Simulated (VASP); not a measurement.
# ZrS2 with r2SCAN: from relaxation to properties, part 2 of 2

Aim: relax ZrS2 with r2SCAN, compute its properties on that cell and hold them against experiment. The start is a computed cell from the Materials Project.

VASP 6.6.1; r2SCAN; plane waves and PAW (Zr_sv, S).

So far, gap on the k-mesh (eV): step 2 (relaxing cell and atoms (r2SCAN)) 1.45; step 5 (total and projected DOS (r2SCAN)) 1.39; step 7 (volume scan with r2SCAN) 1.41; step 8 (volume scan with r2SCAN (run 2)) 1.43.

## (9) Volume scan with r2SCAN (run 3)

File INCAR:

```
SYSTEM = ZrS2
PREC = Accurate
ENCUT = 400
EDIFF = 1E-06
NELM = 100
ISMEAR = 0
SIGMA = 0.05
LREAL = .FALSE.
ALGO = Normal
METAGGA = R2SCAN
LASPH = .TRUE.
NBANDS = 18
LORBIT = 11
LWAVE = .FALSE.
LCHARG = .FALSE.
KPAR = 2
ISIF = 2
```

File POSCAR:

```
ZrS2
1.0
    3.6683072105      0.0000000000      0.0000000000
   -1.8341536052      3.1768472331      0.0000000000
    0.0000000000      0.0000000000      6.0198382890
Zr S
1 2
Direct
    0.0000000000      0.0000000000      0.0000000000
    0.6666666700      0.3333333300      0.7632653342
    0.3333333300      0.6666666700      0.2367346658
```

File KPOINTS:

```
Automatic mesh
0
Gamma
6 6 3
0 0 0
```

PAW data sets: Zr_sv and S (PBE family, release 64).

The run is started by

```
$ mpirun -np 2 vasp_std
```

Wall time 43 s (2 MPI ranks of AMD EPYC 7R43, shared host); peak memory 0.25 GiB.

The pressure falls from 4.13 to 1.95 GPa.

The run ends at a pressure of 1.95 GPa, with forces up to 0.25 eV/Å.

## (10) Volume scan with r2SCAN (run 4)

INCAR is that of step 9.

File POSCAR:

```
ZrS2
1.0
    3.6930938219      0.0000000000      0.0000000000
   -1.8465469109      3.1983130683      0.0000000000
    0.0000000000      0.0000000000      6.0605141059
Zr S
1 2
Direct
    0.0000000000      0.0000000000      0.0000000000
    0.6666666700      0.3333333300      0.7632653342
    0.3333333300      0.6666666700      0.2367346658
```

KPOINTS is that of step 9.

The run is started by

```
$ mpirun -np 2 vasp_std
```

It took 41 s on 2 MPI ranks; peak memory 0.25 GiB.

The pressure falls from 1.95 to -0.02 GPa.

The run ends at a pressure of -0.02 GPa, with forces up to 0.0021 eV/Å.

## (11) Volume scan with r2SCAN (run 5)

INCAR is that of step 10.

File POSCAR:

```
ZrS2
1.0
    3.7175521097      0.0000000000      0.0000000000
   -1.8587760548      3.2194945668      0.0000000000
    0.0000000000      0.0000000000      6.1006511306
Zr S
1 2
Direct
    0.0000000000      0.0000000000      0.0000000000
    0.6666666700      0.3333333300      0.7632653342
    0.3333333300      0.6666666700      0.2367346658
```

KPOINTS is that of step 10.

The run is started by

```
$ mpirun -np 2 vasp_std
```

Run time: 39 s. Hardware: 2 MPI ranks; peak memory 0.25 GiB.

The pressure falls from -0.02 to -1.80 GPa.

The run ends at a pressure of -1.80 GPa, with forces up to 0.23 eV/Å.

## (12) Volume scan with r2SCAN (run 6)

INCAR is that of step 11.

File POSCAR:

```
ZrS2
1.0
    3.7416927348      0.0000000000      0.0000000000
   -1.8708463674      3.2404009615      0.0000000000
    0.0000000000      0.0000000000      6.1402668584
Zr S
1 2
Direct
    0.0000000000      0.0000000000      0.0000000000
    0.6666666700      0.3333333300      0.7632653342
    0.3333333300      0.6666666700      0.2367346658
```

KPOINTS is that of step 11.

The run is started by

```
$ mpirun -np 2 vasp_std
```

Run time: 40 s. Hardware: 2 MPI ranks; peak memory 0.26 GiB.

The pressure falls from -1.80 to -3.41 GPa.

The run ends at a pressure of -3.41 GPa, with forces up to 0.44 eV/Å.

## (13) Volume scan with r2SCAN (run 7)

A prediction first. A parabola through the 6 pressures of evenly scaled cells so far, P = -0.02 -94.0 t +194 t² GPa with t = ln(V/V₁) and V₁ the volume at scale 1, gives -4.84 GPa at t = +0.0583.

INCAR is that of step 12.

File POSCAR:

```
ZrS2
1.0
    3.7655258152      0.0000000000      0.0000000000
   -1.8827629076      3.2610410146      0.0000000000
    0.0000000000      0.0000000000      6.1793778928
Zr S
1 2
Direct
    0.0000000000      0.0000000000      0.0000000000
    0.6666666700      0.3333333300      0.7632653342
    0.3333333300      0.6666666700      0.2367346658
```

KPOINTS is that of step 12.

The run is started by

```
$ mpirun -np 2 vasp_std
```

It took 51 s on 2 MPI ranks; peak memory 0.29 GiB; 99 s of CPU time.

The pressure falls from -3.41 to -4.87 GPa. The parabola predicted -4.84 GPa, +0.03 GPa off.

## (14) Comparing the runs

Times are for 2 MPI ranks of AMD EPYC 7R43, shared host. The series side by side:

| no. | volume scale | energy above the lowest point (meV/atom) | pressure (GPa) | gap on the k-mesh (eV) | time | memory (GiB) |
| --- | --- | --- | --- | --- | --- | --- |
| 1 | 0.94 | 28.51 | 6.540 | 1.415 | 39 s | 0.25 |
| 2 | 0.96 | 12.38 | 4.132 | 1.428 | 44 s | 0.25 |
| 3 | 0.98 | 3.1 | 1.953 | 1.438 | 43 s | 0.25 |
| 4 | 1 | 0 | -0.01907 | 1.447 | 41 s | 0.25 |
| 5 | 1.02 | 2.5 | -1.801 | 1.454 | 39 s | 0.25 |
| 6 | 1.04 | 10.05 | -3.413 | 1.460 | 40 s | 0.26 |
| 7 | 1.06 | 22.18 | -4.869 | 1.461 | 51 s | 0.29 |

## (15) Fit for r2SCAN

This step: Birch-Murnaghan fit, r2SCAN; plane waves and PAW (VASP 6.6.1).

No new run; the numbers come from the runs before.

Numbers from this step:

| Quantity | Value |
| --- | --- |
| pressure derivative of the bulk modulus | 4.040 |
| r.m.s. error of the fit | 2.70e-6 eV/atom |
| minimum inside the sampled range | yes |
| bulk modulus | 93.49 GPa |
| equilibrium volume of the fit | 23.88 Å³/atom |

The energy above the fitted minimum by volume:

| volume (Å³/atom) | energy above the fitted minimum (eV/atom) |
| --- | --- |
| 22.43 | 0.0285 |
| 22.91 | 0.0124 |
| 23.38 | 0.00310 |
| 23.86 | -7.5e-7 |
| 24.34 | 0.00250 |
| 24.82 | 0.0101 |
| 25.29 | 0.0222 |

The fitted volume lies +0.07 % from the relaxed one. The atoms bear forces along the scan, since they were held; freeing them would lower the modulus.

## (16) Outcome

```json
{
  "relaxed volume": "23.86 Å³/atom",
  "relaxed conventional cell a, b, c": "3.693, 3.693, 6.061 Å; angles 90.0, 90.0, 120.0°",
  "space group after relaxing, within 0.02 Å": "P-3m1 (No. 164)",
  "band gap": "1.35 eV, indirect (least direct gap of that run 1.97 eV)",
  "gap among the points of the DOS mesh alone, an upper bound": "1.39 eV",
  "highest zone-centre mode": "327 cm⁻¹",
  "bulk modulus from the fit": "93.5 GPa",
  "volume from the fit": "23.9 Å³/atom"
}
```

With r2SCAN, ZrS2 relaxes to 23.86 Å³/atom in space group P-3m1 (held by the symmetry of the run), has an indirect gap of 1.35 eV and has a bulk modulus of 93.5 GPa at fixed shape and positions, an upper bound. Bands along the symmetry lines (r2SCAN): On this path the gap is indirect, 1.35 eV, with the valence top between K and Γ and the conduction bottom at L. The least direct gap is 1.97 eV. Zone-centre phonons (r2SCAN): The highest mode in this list at Γ, 326.8 cm⁻¹, has its largest share on S (59 % of the kinetic energy). Semilocal functionals usually underestimate gaps. Spin-orbit coupling is left out; it would split some degenerate bands. Modes at Γ alone can't show that the crystal is stable at other wave vectors, and the LO-TO splitting is not included. The bonds form layers, and without a dispersion term the spacing between them, and what depends on it, is unreliable. No search among competing phases was made, and a listed structure need not be the one stable at ambient conditions. All values are for a static lattice at zero temperature.

Computed beside measured:

| quantity | measured | r2SCAN |
| --- | --- | --- |
| lattice constant a (Å) | 3.663 | 3.693 (+0.8 %) |
| lattice constant c (Å) | 5.821 | 6.061 (+4.1 %) |
| band gap (least gap) (eV) | 1.68 | 1.35 (-0.33 eV) |
| Raman mode, Eg in-plane (cm⁻¹) | 248.8 | 254 (+2.0 %) |
| Raman mode, A1g out-of-plane (cm⁻¹) | 332.7 | 317 (-4.8 %) |

Measured values from arxiv:2212.01429 (2022), arxiv:2210.12074 (2022) and pmc:11193816 (2024).

How well it matches: The lattice constant a is off by +0.8 %: fair agreement. The lattice constant c is off by +4.1 %: a clear miss. The band gap is off by -0.33 eV: fair agreement. Local and semilocal functionals usually give gaps below the measured ones. Zero-point and thermal motion shift the measured gap. The Raman mode is off by +2.0 %: good agreement. The Raman mode is off by -4.8 %: fair agreement. The grades are ours: good and fair within 0.7 and 1.5 % for the lattice constant a, 0.8 and 2 % for the lattice constant c and 3 and 7 % for the Raman mode. Zero-point motion and thermal expansion are not in the computed lattice constants and Raman mode. As a rule both would widen the computed cell, so the excess over experiment is if anything larger than shown.

[Lines on the potential files, build, host, timing and source positions are cut from VASP's logs without a mark.]

[Logs are printed without paths, hosts, clocks, repeated set-up lines and the standing remarks that a program may print on its own settings, such as how far it seeks lower states.]

[Hosts, paths, dates, database ids (printed as entryN), source tags and the programs' standing remarks are cut or masked in the printed files.]

[A measured line is paired with the nearest computed mode of its activity, which favours agreement.]

[In band tables of VASP the shares of atoms and orbitals are scaled to a sum of 1 inside the atoms' spheres.]
